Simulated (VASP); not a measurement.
# Mg3Sc (Pm-3m) in VASP: further runs, part 3 of 3

VASP 6.6.1.

### 5 Single point, PBEsol

This run uses another cell than the first one, of 25.74 Å³/atom, 1.120 times its volume.

INCAR reads:

```
SYSTEM = Mg3Sc
PREC     = Accurate       ! precision mode
ENCUT    = 520            ! plane-wave cutoff, eV
EDIFF    = 1E-7           ! SCF threshold, eV
ISMEAR   = 1              ! smearing method
SIGMA    = 0.15           ! smearing width, eV
LREAL    = .False.        ! projectors in reciprocal space
LASPH    = .True.         ! aspherical terms in the spheres
NELM     = 60             ! most SCF steps
ALGO     = Normal         ! electronic algorithm
ISIF     = 2              ! what is computed and relaxed
LWAVE    = .False.        ! write WAVECAR
LCHARG   = .True.         ! write CHGCAR
GGA      = PS             ! functional
LELF     = .True.         ! ELF
LVHAR    = .True.       
NBANDS   = 16             ! bands
```

KPOINTS reads:

```
Automatic mesh
0
Gamma
  5 5 5
  0 0 0
```

POSCAR reads:

```
Mg3Sc
1.0
    4.6868947202      0.0000000000      0.0000000000
    0.0000000000      4.6868947202      0.0000000000
    0.0000000000      0.0000000000      4.6868947202
Mg Sc
3 1
Direct
    0.5000000000      0.5000000000      0.0000000000
    0.5000000000      0.0000000000      0.5000000000
    0.0000000000      0.5000000000      0.5000000000
    0.0000000000      0.0000000000      0.0000000000
```

Potentials or basis: VASP PAW PBE potentials, release 64 (Mg, Sc_sv).

On the command line:

```bash
$ cat potpaw_PBE.64/Mg/POTCAR potpaw_PBE.64/Sc_sv/POTCAR > POTCAR
$ mpirun -np 1 vasp_std > vasp.out
```

OUTCAR:

```text
SYSTEM = Mg3Sc
   PREC = Accurate
   ENCUT = 520
   EDIFF = 1E-7
   ISMEAR = 1
   LREAL = .False.
   LASPH = .True.
   NELM = 60
   ISIF = 2
   GGA = PS

 ion  position               nearest neighbor table
   1  0.500  0.500  0.000-   2 3.31   3 3.31   4 3.31   2 3.31   3 3.31   2 3.31   4 3.31   2 3.31
                             3 3.31   4 3.31   3 3.31   4 3.31
   2  0.500  0.000  0.500-   1 3.31   3 3.31   4 3.31   1 3.31   4 3.31   1 3.31   3 3.31   1 3.31
                             3 3.31   4 3.31   4 3.31   3 3.31
   3  0.000  0.500  0.500-   1 3.31   2 3.31   4 3.31   1 3.31   4 3.31   2 3.31   4 3.31   4 3.31
                             1 3.31   2 3.31   1 3.31   2 3.31
   4  0.000  0.000  0.000-   1 3.31   2 3.31   3 3.31   2 3.31   3 3.31   1 3.31   3 3.31   3 3.31
                             1 3.31   2 3.31   2 3.31   1 3.31

  LATTYP: Found a simple cubic cell.
 ALAT       =     4.6868947202

  Lattice vectors:

 A1 = (   4.6868947202,   0.0000000000,   0.0000000000)
 A2 = (   0.0000000000,   4.6868947202,   0.0000000000)
 A3 = (   0.0000000000,   0.0000000000,   4.6868947202)

Analysis of symmetry for initial positions (statically):
=====================================================================
 Subroutine PRICEL returns:
 Original cell was already a primitive cell.

 Routine SETGRP: Setting up the symmetry group for a
 simple cubic supercell.

 Subroutine GETGRP returns: Found 48 space group operations
 (whereof 48 operations were pure point group operations)
 out of a pool of 48 trial point group operations.

The static configuration has the point symmetry O_h .

Analysis of symmetry for dynamics (positions and initial velocities):
=====================================================================
 Subroutine PRICEL returns:
 Original cell was already a primitive cell.

 Routine SETGRP: Setting up the symmetry group for a
 simple cubic supercell.

 Subroutine GETGRP returns: Found 48 space group operations
 (whereof 48 operations were pure point group operations)
 out of a pool of 48 trial point group operations.

The dynamic configuration has the point symmetry O_h .

 Subroutine INISYM returns: Found 48 space group operations
 (whereof 48 operations are pure point group operations),
 and found     1 'primitive' translations

----------------------------------------------------------------------------------------

                                     Primitive cell

  volume of cell :     102.9569

  direct lattice vectors                    reciprocal lattice vectors
     4.686894720  0.000000000  0.000000000     0.213360884  0.000000000  0.000000000
     0.000000000  4.686894720  0.000000000     0.000000000  0.213360884  0.000000000
     0.000000000  0.000000000  4.686894720     0.000000000  0.000000000  0.213360884

  length of vectors
     4.686894720  4.686894720  4.686894720     0.213360884  0.213360884  0.213360884

  position of ions in fractional coordinates (direct lattice)
     0.500000000  0.500000000  0.000000000
     0.500000000  0.000000000  0.500000000
     0.000000000  0.500000000  0.500000000
     0.000000000  0.000000000  0.000000000

  ion indices of the primitive-cell ions
   primitive index   ion index
                 1           1
                 2           2
                 3           3
                 4           4

[... 32 lines left out ...]
  0.400000  0.200000  0.000000     24.000000
  0.400000  0.400000  0.000000     12.000000
  0.200000  0.200000  0.200000      8.000000
  0.400000  0.200000  0.200000     24.000000
  0.400000  0.400000  0.200000     24.000000
  0.400000  0.400000  0.400000      8.000000
   k-points           NKPTS =     10   k-points in BZ     NKDIM =     10   number of bands    NBANDS=     16
   number of dos      NEDOS =    301   number of ions     NIONS =      4
   total plane-waves  NPLWV =  46656
   dimension x,y,z NGX =    36 NGY =   36 NGZ =   36
   dimension x,y,z NGXF=    72 NGYF=   72 NGZF=   72
   ions per type =               3   1
   NGX,Y,Z   is equivalent  to a cutoff of  12.77, 12.77, 12.77 a.u.
   NGXF,Y,Z  is equivalent  to a cutoff of  25.54, 25.54, 25.54 a.u.
 SYSTEM =  Mg3Sc
   PREC   = accura    normal or accurate (medium, high low for compatibility)
   ISTART =      0    job   : 0-new  1-cont  2-samecut
   ICHARG =      2    charge: 1-file 2-atom 10-const
   ISPIN  =      1    spin polarized calculation?
   LNONCOLLINEAR =      F non collinear calculations
   LSORBIT =      F    spin-orbit coupling
   LASPH  =      T    aspherical Exc in radial PAW
   ENCUT  =  520.0 eV  38.22 Ry    6.18 a.u.   8.71  8.71  8.71*2*pi/ulx,y,z
   NELM   =     60;   NELMIN=  2; NELMDL= -5     # of ELM steps
   EDIFF  = 0.1E-06   stopping-criterion for ELM
   LREAL  =      F    real-space projection
   EDIFFG = 0.1E-05   stopping-criterion for IOM
   NSW    =      0    number of steps for IOM
   IBRION =     -1    ionic relax: 0-MD 1-quasi-New 2-CG
   NFREE  =      0    steps in history (QN), initial steepest desc. (CG)
   ISIF   =      2    stress and relaxation
   ISYM   =      2    0-nonsym 1-usesym 2-fastsym
   POTIM  = 0.5000    time-step for ionic-motion
   TEBEG  =    0.0;   TEEND  =   0.0 temperature during run
   PSTRESS=    0.0 pullay stress
   NELECT =      17.0000    total number of electrons
   NUPDOWN=      -1.0000    fix difference up-down
   EMIN   =  10.00;   EMAX   =-10.00  energy-range for DOS
   EFERMI =   0.00;   METHOD = LEGACY
   ISMEAR =     1;   SIGMA  =   0.15  broadening in eV -4-tet -1-fermi 0-gaus
   EFERMI_NEDOS =   21; number of points for ismear=-14 and -15
   IALGO  =     38    algorithm
   IMIX   =      4    mixing-type and parameters
     AMIX     =   0.40;   BMIX     =  1.00
     AMIX_MAG =   1.60;   BMIX_MAG =  1.00
  volume/ion in A,a.u.               =      25.74       173.70
  Fermi-wavevector in a.u.,A,eV,Ry     =   0.898130  1.697220 10.974973  0.806638
  Thomas-Fermi vector in A             =   2.020801
   LORBIT       =      0    0 simple, 1 ext, 2 COOP (PROOUT), +10 PAW based schemes
   GGA     = PS    functional components
   LHFCALC =     F    Hartree Fock is set to
   AEXX    =    0.0000 exact exchange contribution
   IVDW    =     0    specifies the selected vdW correction
   LEPSILON=     F    determine dielectric tensor
   LRPA    =     F    only Hartree local field effects (RPA)
 non-spin polarized calculation
 Methfessel and Paxton  Order N= 1 SIGMA  =   0.15
  energy-cutoff  :      520.00
  volume of cell :      102.96
 maximum number of plane-waves:      2789
 NGX is ok and might be reduce to    36
   NGX = 17   NGY = 17   NGZ = 17

 number of electron      16.9999994 magnetization

 Free energy of the ion-electron system (eV)
  ---------------------------------------------------
  ext. energy  EPLUGINS =         0.00000000
  ---------------------------------------------------
  free energy    TOTEN  =       -11.70274817 eV

  energy without entropy =      -11.70533478  energy(sigma->0) =      -11.70361037

 E-fermi :   2.3074     XC(G=0):  -8.5973

 val. band max:        2.2670180479   @ k =   0.2000   0.2000   0.0000
 cond. band min:       2.3124448945   @ k =   0.4000   0.0000   0.0000
 fundamental gap:      0.0454268466
 Fermi energy:         2.3074268148

 k-point     1 :       0.0000    0.0000    0.0000
  band No.  band energies     occupation
      1     -47.6624      2.00000
      2     -26.3622      2.00000
      3     -26.3622      2.00000
      4     -26.3622      2.00000
      5      -3.7943      2.00000
      6       1.6069      2.00000
[... 167 lines left out ...]
      3     -26.3651      2.00000
      4     -26.3651      2.00000
      5      -0.6754      2.00000
      6       0.4028      2.00000
[... 8 lines left out ...]
     15       5.3233      0.00000
     16       5.3233      0.00000

------------------------ aborting loop because EDIFF is reached ----------------------------------------

  FORCE on cell =-STRESS in cart. coord.  units (eV):
  Direction    XX          YY          ZZ          XY          YZ          ZX
  --------------------------------------------------------------------------------------
  -------------------------------------------------------------------------------------
  Total       -3.1208903     -3.1208903     -3.1208903      0.0000000      0.0000000     -0.0000000
  in kB      -48.5661285    -48.5661285    -48.5661285      0.0000000      0.0000000     -0.0000000
  external PRESSURE =     -48.5661285 kB  Pullay stress =       0.0000000 kB

 VOLUME and BASIS-vectors are now :
 -----------------------------------------------------------------------------
  energy-cutoff  :      520.00
  volume of cell :      102.96
      direct lattice vectors                 reciprocal lattice vectors
     4.686894720  0.000000000  0.000000000     0.213360884  0.000000000  0.000000000
     0.000000000  4.686894720  0.000000000     0.000000000  0.213360884  0.000000000
     0.000000000  0.000000000  4.686894720     0.000000000  0.000000000  0.213360884

 POSITION                                       TOTAL-FORCE (eV/Angst)
 -----------------------------------------------------------------------------------
      2.34345      2.34345      0.00000         0.000000      0.000000      0.000000
      2.34345      0.00000      2.34345         0.000000      0.000000      0.000000
      0.00000      2.34345      2.34345         0.000000      0.000000      0.000000
      0.00000      0.00000      0.00000         0.000000      0.000000      0.000000
 -----------------------------------------------------------------------------------
    total drift:                               -0.000000     -0.000000     -0.000000

  FREE ENERGIE OF THE ION-ELECTRON SYSTEM (eV)
  ---------------------------------------------------
  free  energy   TOTEN  =       -11.7027481656 eV

  energy  without entropy=      -11.7053347774  energy(sigma->0) =      -11.70361037
```

Run time: 16 s. Hardware: 1 thread of AMD EPYC 9R45 (Zen 5), shared host; peak memory 0.17 GiB.

Results:

```yaml
Free_energy: -11.7027 eV
Pressure: -4.9 GPa
Band_gap_on_the_k_mesh: none (metal or under the smearing width)
```

Caveat: the PAW data sets were made with another functional, which shifts forces and pressure a little.

### 6 Overview

```csv
cell,gap on the mesh (eV),pressure (GPa)
"Pm-3m, 22.98 Å³/atom",none,-1.1
"Pm-3m, 23.9 Å³/atom",none,-2.6
"Pm-3m, 24.82 Å³/atom",none,-3.9
"Pm-3m, 25.74 Å³/atom",none,-4.9
```

Alike in all rows: task single point; level PBEsol; potentials or basis VASP PAW PBE potentials, release 64 (Mg, Sc_sv); no spin polarisation; k mesh 5 × 5 × 5; cutoff (eV) 520; smearing methfessel-paxton 0.15 eV.

Every run on the cell as given and a fine mesh finds a metal.

Caveats: the PAW data sets were made with another functional, which shifts forces and pressure a little.

Absolute energies hang on the potentials; compare differences alone.
